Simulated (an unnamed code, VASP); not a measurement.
# Cross-check of Ga36CN35 between VASP and the unnamed code, part 2 of 2

One calculation is typed for both programs; each brings its own data sets and cutoff. How far apart do they land?  The structure shown is the end of the VASP relaxation below.

VASP 6.6.1 and the unnamed code.

So far: The starting structure; VASP: relaxation, PBEsol.

### Step 3. The unnamed code: single point, PBEsol

Level of this step: the unnamed code beside VASP: Kohn-Sham DFT, plane waves, PBEsol (unnamed code).

The unnamed code runs on its default PAW (the set named soft_2) files.

The same cell, functional, mesh and smearing now go to the unnamed code, which takes its cutoff from its data sets.

Input file input.yaml:

```yaml
crystal:
  lattice:
    - [9.65193195, 0.0, 0.0]
    - [-4.82596597, 8.35881826, 0.0]
    - [0.0, 0.0, 10.4725957]
  atoms:
    - { symbol: Ga, position: [0.22206647, 0.11110361, 0.24945838], spin: 0.6 }
    - { symbol: Ga, position: [0.22193636, 0.11073008, 0.74862492] }
    - { symbol: Ga, position: [0.22169186, 0.44340443, 0.24948349] }
    - { symbol: Ga, position: [0.22259733, 0.44485969, 0.74999438] }
    - { symbol: Ga, position: [0.22186364, 0.77825368, 0.24950631] }
    - { symbol: Ga, position: [0.22280512, 0.77732534, 0.75015869] }
    - { symbol: Ga, position: [0.55488511, 0.11150969, 0.24940336] }
    - { symbol: Ga, position: [0.5556593, 0.11057381, 0.74989289] }
    - { symbol: Ga, position: [0.55505126, 0.44342909, 0.24940572] }
    - { symbol: Ga, position: [0.55584036, 0.44503139, 0.74998527] }
    - { symbol: Ga, position: [0.55564678, 0.77774088, 0.24969735] }
    - { symbol: Ga, position: [0.55557629, 0.77757677, 0.74946568] }
    - { symbol: Ga, position: [0.8895846, 0.1114617, 0.24943264] }
    - { symbol: Ga, position: [0.88794789, 0.11042485, 0.74988536] }
    - { symbol: Ga, position: [0.88884653, 0.44430355, 0.24951832] }
    - { symbol: Ga, position: [0.88902062, 0.44433848, 0.75000487] }
    - { symbol: Ga, position: [0.88987468, 0.77819576, 0.24945248] }
    - { symbol: Ga, position: [0.8882762, 0.77740264, 0.74988728] }
    - { symbol: Ga, position: [0.11134049, 0.22210992, 0.50131413] }
    - { symbol: Ga, position: [0.11073556, 0.22216283, 0.99821499] }
    - { symbol: Ga, position: [0.11086904, 0.55545883, 0.50029726] }
    - { symbol: Ga, position: [0.11116767, 0.5553799, 3.691e-05] }
    - { symbol: Ga, position: [0.11156863, 0.88935107, 0.50122385], spin: 0.6 }
    - { symbol: Ga, position: [0.11086218, 0.88831472, 0.99835329] }
    - { symbol: Ga, position: [0.44392816, 0.22205173, 0.50123838], spin: 0.6 }
    - { symbol: Ga, position: [0.44449898, 0.22212719, 0.99809513] }
    - { symbol: Ga, position: [0.44437619, 0.5552195, 0.49911696] }
    - { symbol: Ga, position: [0.444499, 0.55553507, 0.00012844] }
    - { symbol: Ga, position: [0.44460621, 0.88928145, 0.49893577] }
    - { symbol: Ga, position: [0.44470543, 0.88860986, 0.00010698] }
    - { symbol: Ga, position: [0.7781706, 0.22305985, 0.50014143] }
    - { symbol: Ga, position: [0.77748948, 0.22207331, 0.99994703] }
    - { symbol: Ga, position: [0.77812307, 0.55528717, 0.50009091] }
    - { symbol: Ga, position: [0.77770027, 0.55537363, 0.99995979] }
    - { symbol: Ga, position: [0.77842304, 0.88919823, 0.49892972] }
    - { symbol: Ga, position: [0.7776881, 0.88861599, 0.99984577] }
    - { symbol: C, position: [0.22214765, 0.11116573, 0.43659174], spin: 0.6 }
    - { symbol: "N", position: [0.221981, 0.11087293, 0.93693616] }
    - { symbol: "N", position: [0.22202192, 0.44548681, 0.43795381] }
    - { symbol: "N", position: [0.22268251, 0.44506708, 0.9379653] }
    - { symbol: "N", position: [0.22219675, 0.77656298, 0.43797502] }
    - { symbol: "N", position: [0.22283808, 0.77727332, 0.93809474] }
    - { symbol: "N", position: [0.55696956, 0.11169831, 0.43786179] }
    - { symbol: "N", position: [0.55571054, 0.1104371, 0.93794131] }
    - { symbol: "N", position: [0.55698404, 0.44545004, 0.43786677] }
    - { symbol: "N", position: [0.55588051, 0.44511464, 0.93798142] }
    - { symbol: "N", position: [0.55579096, 0.77777561, 0.4380081] }
    - { symbol: "N", position: [0.55557335, 0.77755311, 0.93795088] }
    - { symbol: "N", position: [0.88793623, 0.11165785, 0.43792937] }
    - { symbol: "N", position: [0.88773805, 0.11047317, 0.93783857] }
    - { symbol: "N", position: [0.88923249, 0.44470099, 0.4380674] }
    - { symbol: "N", position: [0.88888598, 0.44436284, 0.93823027] }
    - { symbol: "N", position: [0.88817318, 0.7765163, 0.43790981] }
    - { symbol: "N", position: [0.88800144, 0.77713062, 0.93782742] }
    - { symbol: "N", position: [0.11019188, 0.22275933, 0.18506195] }
    - { symbol: "N", position: [0.10995149, 0.2228954, 0.69009229] }
    - { symbol: "N", position: [0.1111579, 0.55553688, 0.18828001] }
    - { symbol: "N", position: [0.11095176, 0.55530228, 0.68817663] }
    - { symbol: "N", position: [0.11053782, 0.88751969, 0.18512294] }
    - { symbol: "N", position: [0.11026705, 0.88668445, 0.69004041] }
    - { symbol: "N", position: [0.4456244, 0.22285227, 0.18511027] }
    - { symbol: "N", position: [0.4461541, 0.2230667, 0.69008769] }
    - { symbol: "N", position: [0.44429974, 0.55536448, 0.18848453] }
    - { symbol: "N", position: [0.44449961, 0.55548589, 0.6876222] }
    - { symbol: "N", position: [0.44444908, 0.88880431, 0.18844638] }
    - { symbol: "N", position: [0.44463867, 0.88872178, 0.68747935] }
    - { symbol: "N", position: [0.77756632, 0.22211647, 0.1881923] }
    - { symbol: "N", position: [0.77779756, 0.22246072, 0.68808806] }
    - { symbol: "N", position: [0.77776966, 0.555501, 0.18821513] }
    - { symbol: "N", position: [0.77791216, 0.55524832, 0.6880849] }
    - { symbol: "N", position: [0.77791156, 0.88883268, 0.18834167] }
    - { symbol: "N", position: [0.777634, 0.88857588, 0.68743271] }
hamiltonian:
  xc: pbesol
  pseudopotentials: { kind: paw }
magnetization:
  spin_polarized: true
kpoints:
  mp_grid: { grid: [2, 2, 1] }
scf:
  occupations: { method: gaussian, width: 0.05 }
  n_extra_bands: 25
output:
  forces: true
  eigenvalues: true
```

Run with:

```sh
$ dft run input.yaml --threads 16 --pin off --max-ram 36864MiB --backend cpu --events-out ev --progress --plain --runs-dir out
```

Numbers of over 12 decimals in the logs are rounded to 6 here.

The program printed:

```text
Warning: the band count 349 (scf.n_extra_bands) hosts the net moment |M| = 2.4000 μB (N_el = 647) but caps the reachable moment at 2·n_bands − N_el = 51.0000 μB, below the 397 bands that the automatic rule leaves for it — a moment growing past the seed, or the majority channel's smearing tail, pins there with fewer empty majority states than that count leaves; raise or omit scf.n_extra_bands unless the cap is intended
scf.n_extra_bands = 25 over 324 filled bands (N_el = 647.0): the run solves 349 bands
Engine: dft, aarch64-unknown-linux-gnu
Pseudopotentials: kind: paw
Pseudopotential: Ga, paw, valence charge 13, recommended cutoff 420 eV (normal), Ga.paw
Pseudopotential: C, paw, valence charge 4, recommended cutoff 420 eV (normal), C.paw
Pseudopotential: N, paw, valence charge 5, recommended cutoff 420 eV (normal), N.paw
Functional definition: PBEsol
  exchange = pbesol_x
  correlation = pbesol_c
Crystal: 72 atoms, lattice volume = 844.916 Å³
Basis set: ecut = 420 eV, 16505 PW (Γ), exchange–correlation on 144×144×144 points (8 copies of the dense FFT grid, shifted against one another)
Bands: 349, of which v1, the nominal top of the filled ones, is band 324 counted from 1 (323 counted from 0)
Symmetry: 1 space group operations
Space group: P1 (ITA 1), of the structure as read, at distance tolerance 9.5e-5 Å
Magnetic group: BNS 1.1 (UNI 1), of the structure as read, at distance tolerance 9.5e-5 Å
k-points: 4
Non-local potential: Ga, projectors of the file, l = 0: 2, l = 1: 2, l = 2: 3, l = 3: 1
Non-local potential: C, projectors of the file, l = 0: 2, l = 1: 2, l = 2: 1
Non-local potential: N, projectors of the file, l = 0: 2, l = 1: 2, l = 2: 1
PAW form: soft (Blöchl's): semilocal exchange-correlation on the pseudo side does not see the compensation charge
PAW frozen core: Ga, regenerated for the run's functional, and the local potential with it (the file was generated under x = pbe(κ = 0.804, μ = 0.219515), c = pbe(β = 0.066725))
PAW frozen core: C, regenerated for the run's functional, and the local potential with it (the file was generated under x = pbe(κ = 0.804, μ = 0.219515), c = pbe(β = 0.066725))
PAW frozen core: N, regenerated for the run's functional, and the local potential with it (the file was generated under x = pbe(κ = 0.804, μ = 0.219515), c = pbe(β = 0.066725))
PAW one-centre angular grid: Ga, 590 points (default); XC on 64 Gauss nodes
PAW one-centre angular grid: C, 110 points (default); XC on 64 Gauss nodes
PAW one-centre angular grid: N, 110 points (default); XC on 64 Gauss nodes
Initial density: superposition of atomic densities (chi_scale 0.1, normalization cell, long waves kept (reshape's long-wave potential 0.24 eV rms))
Starting moments: Σ|m| = 2.4 μB on 4 of 72 sites
Initial wavefunctions: pseudopotential atomic-orbital guess
Functional: x = pbesol(κ = 0.804, μ = 0.123457), c = pbesol(β = 0.046)
SCF iter   1: F=—  HF=-148307.393829 eV  |F-HF|=—  |Δ(HF+E_count)|=         —  Δρ=5.25e-2 (↑4.66e-2 ↓5.25e-2)  dr2=7.81e1  dr2_m=2.33e0  M=0.054 μB ∫|m|=0.257 μB  β_m=0.30  ethr=3.10e-3  ⟨swp⟩=6.0  Hψ=9345  notcnv=0  defer=27
preconditioner: auto → Kerker (q_TF=auto, 2.610 Å⁻¹)  [metal: Δε(μ)=0.046 eV  Ē_g=14.939 eV  σ=0.050 eV  W_gap=0.47  n_scr=242 (ndim 8)  ℏωp=32.5 eV  f_vac=0.000  D(μ)=11.34/eV (n_scr^D=58)]
spin=Collinear: Kerker preconditioning applied to the charge; magnetization (m = ρ↑ − ρ↓) channel mixes plain (no charge-response kernel on spin).
SCF iter   2: F=—  HF=-148295.317772 eV  |F-HF|=—  |Δ(HF+E_count)|=    1.21e1  Δρ=3.45e-2 (↑3.03e-2 ↓3.45e-2)  dr2=3.41e1  dr2_m=1.15e0  M=0.063 μB ∫|m|=0.202 μB  β_m=0.30  ethr=3.10e-3  ⟨swp⟩=2.0  Hψ=4376  notcnv=0  defer=168
SCF iter   3: F=—  HF=-148287.622833 eV  |F-HF|=—  |Δ(HF+E_count)|=    7.69e0  Δρ=1.60e-2 (↑1.49e-2 ↓1.60e-2)  dr2=5.62e0  dr2_m=5.69e-1  M=0.130 μB ∫|m|=0.192 μB  β_m=0.30  ethr=3.10e-3  ⟨swp⟩=2.8  Hψ=5245  notcnv=0  defer=168
SCF iter   4: F=—  HF=-148286.633803 eV  |F-HF|=—  |Δ(HF+E_count)|=   9.89e-1  Δρ=7.62e-3 (↑7.62e-3 ↓6.94e-3)  dr2=9.03e-1  dr2_m=2.79e-1  M=0.168 μB ∫|m|=0.208 μB  β_m=0.30  ethr=8.69e-4  ⟨swp⟩=2.0  Hψ=3504  notcnv=0  defer=168
SCF iter   5: F=—  HF=-148286.612534 eV  |F-HF|=—  |Δ(HF+E_count)|=   2.13e-2  Δρ=5.65e-3 (↑5.65e-3 ↓5.13e-3)  dr2=5.05e-1  dr2_m=1.40e-1  M=0.148 μB ∫|m|=0.184 μB  β_m=0.30  ethr=1.40e-4  ⟨swp⟩=2.0  Hψ=4965  notcnv=0  defer=168
SCF iter   6: F=—  HF=-148286.598230 eV  |F-HF|=—  |Δ(HF+E_count)|=   1.43e-2  Δρ=3.53e-3 (↑3.53e-3 ↓3.53e-3)  dr2=2.34e-1  dr2_m=7.05e-2  M=0.124 μB ∫|m|=0.156 μB  β_m=0.30  ethr=7.81e-5  ⟨swp⟩=2.0  Hψ=4968  notcnv=0  defer=168
Mixer restart at iter 6: flushing history
spin-set hold released at iteration 6 (site moments contracting): the magnetisation degrees of freedom join the quasi-Newton model from the next iteration; the mixer history was flushed
SCF iter   7: F=—  HF=-148286.596786 eV  |F-HF|=—  |Δ(HF+E_count)|=   1.44e-3  Δρ=2.58e-3 (↑2.58e-3 ↓2.56e-3)  dr2=1.67e-1  dr2_m=3.58e-2  M=0.104 μB ∫|m|=0.134 μB  β_m=0.65  ethr=3.61e-5  ⟨swp⟩=1.0  Hψ=2624  notcnv=0  defer=168
[...]
SCF iter  12: F=—  HF=-148286.581114 eV  |F-HF|=—  |Δ(HF+E_count)|=   3.34e-4  Δρ=2.79e-5 (↑1.97e-5 ↓2.79e-5)  dr2=1.44e-5  dr2_m=1.42e-6  M=0.004 μB ∫|m|=0.006 μB  β_m=0.75  ethr=7.32e-9  ⟨swp⟩=2.0  Hψ=5382  notcnv=0  defer=168
SCF iter  13: F=—  HF=-148286.581113 eV  |F-HF|=—  |Δ(HF+E_count)|=   5.94e-7  Δρ=1.02e-5 (↑9.84e-6 ↓1.02e-5)  dr2=9.82e-7  dr2_m=5.38e-7  M=0.002 μB ∫|m|=0.003 μB  β_m=0.88  ethr=2.23e-9  ⟨swp⟩=2.0  Hψ=5037  notcnv=0  defer=168
SCF iter  14: F=—  HF=-148286.581114 eV  |F-HF|=—  |Δ(HF+E_count)|=   8.64e-7  Δρ=6.77e-6 (↑3.41e-6 ↓6.77e-6)  dr2=4.52e-7  dr2_m=1.27e-7  M=0.001 μB ∫|m|=0.002 μB  β_m=0.77  ethr=1.52e-10  ⟨swp⟩=2.5  Hψ=5544  notcnv=0  defer=168
SCF iter  15: F=—  HF=-148286.581114 eV  |F-HF|=—  |Δ(HF+E_count)|=   2.79e-8  Δρ=2.14e-6 (↑2.02e-6 ↓2.14e-6)  dr2=2.40e-8  dr2_m=2.56e-8  M=0.000 μB ∫|m|=0.001 μB  β_m=0.87  ethr=1.55e-11  ⟨swp⟩=8.8  Hψ=13599  notcnv=0
SCF iter  16: F=—  HF=-148286.581114 eV  |F-HF|=—  |Δ(HF+E_count)|=   4.03e-8  Δρ=1.07e-6 (↑1.07e-6 ↓7.94e-7)  dr2=1.18e-8  dr2_m=3.60e-9  M=0.000 μB ∫|m|=0.000 μB  β_m=0.81  ethr=3.70e-12  ⟨swp⟩=3.5  Hψ=7993  notcnv=0
SCF iter  17: F=-148286.581114 eV  HF=-148286.581114 eV  |F-HF|=2.04e-10  |Δ(HF+E_count)|=   1.43e-9  Δρ=2.73e-7 (↑2.64e-7 ↓2.73e-7)  dr2=9.15e-10  dr2_m=3.39e-10  M=0.000 μB ∫|m|=0.000 μB  ethr=1.83e-12  ⟨swp⟩=3.0  Hψ=7922  notcnv=0
SCF 1 converged in 17 iterations: F = -148286.581114 eV  dr2 = 9.15e-10
  greatest PAW one-centre occupation: 0.995 electrons in one spin orbital (limit 2), on the Ga atom at site 20 (counted from 0), in its partial waves of l = 2
WARN: the starting moments were not kept: the SCF closed with an absolute magnetisation of 8.2e-5 μB, where they sum to 2.4 μB in size (4 sites). That is at most 0.1 of that sum. Measured as dr2_m measures the in/out step, that magnetisation stands 6.3e-10 eV from none, at or under the dr2_threshold of 1.0e-7 eV: it is no larger than a step whose dr2_m would equal this threshold. The system may hold no moment; this S [...]
SCF converged after 17 iterations
Magnetization: 0.0001 μB (323.5000 up, 323.5000 down)
Absolute magnetization: 0.0001 μB (∫|ρ↑−ρ↓|, with the PAW one-centre terms)
Spin contamination: 0.0000 ħ² per cell (⟨S²⟩ above its minimum at these occupations)
Per-site moments (μB) at R_I (Å): [(-1.0285996223751792e-7, 0.808406), (2.4081511074014202e-8, 0.812913), (-3.5808493500090397e-8, 0.810104), (-2.206752967089233e-9, 0.807927), (-3.4327076695947096e-8, 0.809872), (-9.122708743466305e-10, 0.808005), (-3.3916653539012146e-8, 0.809775), (-9.593413193654226e-10, 0.807898), (-3.418092544904661e-8, 0.809690), (-9.369521532528741e-10, 0.807912), (-7.63527219095022e-9, 0.810 [...]
Free energy (F): -148286.581114 eV
Harris-Foulkes:  -148286.581114 eV  (|F-HF|=2.04e-10)
Internal energy: -148286.574672 eV  (E = F + TS)
E sigma→0 (E₀):  -148286.577893 eV
Entropy (-TS):   -0.006442 eV (-0.089 meV/atom)
Fermi energy:    9.300212 eV
--- Per-component energies (eV) ---
  E_band       = -507.424842
  E_kinetic    = 8795.761890
  E_local      = -70965.241775  (includes V_loc(G=0)·N_el)
  E_nonlocal   = 17092.591431
  E_hartree    = 32537.699712
  E_xc         = -4568.890792
  E_vxc        = -4781.272283  (∫ρ·V_xc dr)
  E_paw        = -74706.236433  (= ΣΔE_a)
  E_vpaw       = -15724.666064  (= ΣTr[D̂ρ^β])
  E_aug_tail   = 0.002209  (compensation charges beyond the density's cutoff)
  E_ewald      = -56504.332677
  E_core_change = 32.071761  (= ΣΔE_core)
  E_smearing   = -0.006442  (= −TS)
  E_closure    = -0.000000  (closes the sum)
  Σ components = -148286.581114   (vs F -148286.581114, Δ=0.00e0)
--- Forces (eV/Å), atoms counted from 1 ---
  atom   1  Ga     0.00245476    -0.00071343     0.07919091
  atom   2  Ga     0.00805591     0.01338185    -0.00694686
  atom   3  Ga    -0.00337212    -0.01534113     0.00020168
  atom   4  Ga     0.00519110    -0.02181079     0.02409396
  atom   5  Ga    -0.01510755    -0.00396486    -0.00196599
  atom   6  Ga    -0.02105345     0.02112150     0.00734517
  atom   7  Ga    -0.00728425     0.01192987     0.00091817
  atom   8  Ga    -0.01638772     0.01088832     0.02523654
  atom   9  Ga     0.00137977    -0.01076257     0.00203404
  atom  10  Ga     0.00239678    -0.02845519     0.02196864
  atom  11  Ga     0.00217644    -0.00876303     0.01059256
  atom  12  Ga    -0.00303941     0.00412187    -0.01187644
  atom  13  Ga     0.01973467     0.01212014    -0.00185588
  atom  14  Ga     0.01879824     0.01777892     0.01991231
  atom  15  Ga     0.00281567     0.01396336     0.00213921
  atom  16  Ga    -0.01639317     0.00374402     0.03104152
  atom  17  Ga     0.01650926     0.00455132    -0.00175995
  atom  18  Ga     0.02356431     0.00120486     0.01450563
  atom  19  Ga     0.04796942    -0.03242395    -0.03596183
  atom  20  Ga    -0.00569706    -0.00055723     0.01013786
  atom  21  Ga     0.01840098     0.00877027    -0.03490015
  atom  22  Ga     0.00039735     0.00449028     0.00022323
  atom  23  Ga    -0.00048937     0.05323384    -0.02608162
  atom  24  Ga     0.00795829     0.00449811    -0.00217273
[...]
atom  65  N      0.00264297     0.00747638    -0.00609495
  atom  66  N     -0.00410522    -0.00122114     0.01161682
  atom  67  N      0.00430377     0.00785563    -0.01291923
  atom  68  N      0.00825550    -0.00976049    -0.00871777
  atom  69  N      0.00801395    -0.00568103    -0.01272687
  atom  70  N      0.00027583     0.00505419    -0.00948082
  atom  71  N     -0.00602776    -0.00086446    -0.01105666
  atom  72  N     -0.00081804     0.00929395     0.01253390
  max |Σ_I F_I| component: 1.21e-5 eV/Å
--- Band table (eV; the first three rows and the last of 8) ---
  k-point 0 ↑: bands = [... 320 lower, 8.8949, 9.2361, 9.3614, 9.3627, 10.9001, 13.1260, 13.1672, 13.2253, ... 21 higher]
  k-point 1 ↑: bands = [... 320 lower, 8.8048, 8.8789, 9.1089, 9.2239, 12.3948, 12.4623, 13.3477, 13.3793, ... 21 higher]
  k-point 2 ↑: bands = [... 320 lower, 8.8047, 8.8787, 9.1087, 9.2229, 12.3941, 12.4628, 13.3459, 13.3781, ... 21 higher]
  k-point 3 ↓: bands = [... 320 lower, 8.8044, 8.8789, 9.1090, 9.2239, 12.3942, 12.4628, 13.3467, 13.3787, ... 21 higher]
```

Elapsed: 37 s, on 16 threads of Arm Neoverse V1, shared host; peak memory 9 GiB; 9.1 min of CPU time.

The column dr2 measures how far the density is from self-consistency, as an energy; F and HF (Harris–Foulkes) agree once it is small.

### Step 4. Comparison

Known differences besides the PAW data sets themselves: the data sets hold 647 valence electrons in the unnamed code (default PAW (the set named soft_2) files) and 287 in VASP; the cutoff is 420 eV in the unnamed code and 400 eV in VASP (PREC = Normal, projectors in real space); the unnamed code makes its cores anew for this functional, VASP keeps those of its PBE data sets; VASP leaves aspherical gradient terms in its spheres out (LASPH is not set), the unnamed code keeps them. Total energies have different zeros and are not compared.

At this near-relaxed geometry the largest component of a force difference is 91 meV/Å.

### Step 5. Looking for the cause

The difference is large enough to ask for its cause, so further runs change the set-up of one program at a time, as the table lists.

| run | r.m.s. force difference (meV/Å) |
| --- | --- |
| as above | 17 |
| cores kept as stored, as VASP does, whose cores stay as stored | 17 |
| norm-conserving potentials (cutoff 1143 eV) | 17 |

Wall times of the further runs, in the table's order: the unnamed code 37 s and the unnamed code 2.3 min, on 16 threads of Arm Neoverse V1, shared host.

### Step 6. What came out

* r.m.s. force difference (single point, PBEsol): 17 meV/Å

The r.m.s. force difference is 17 meV/Å (single point, PBEsol), beyond the 12 meV/Å picked in this series as the mark of a large difference. For single point, PBEsol: no further run halves the r.m.s. force difference; only the unnamed code's side was varied. 1 further run on this material is not shown. Differences of this kind measure data sets and numerical settings, not the functional's error against experiment.

[Lines on the potential files, build, host, timing and source positions are cut from VASP's logs without a mark.]

[Logs are printed without paths, hosts, clocks, repeated set-up lines and the standing remarks that a program may print on its own settings, such as how far it seeks lower states.]

[Hosts, paths, dates, database ids (printed as entryN), source tags and the programs' standing remarks are cut or masked in the printed files.]
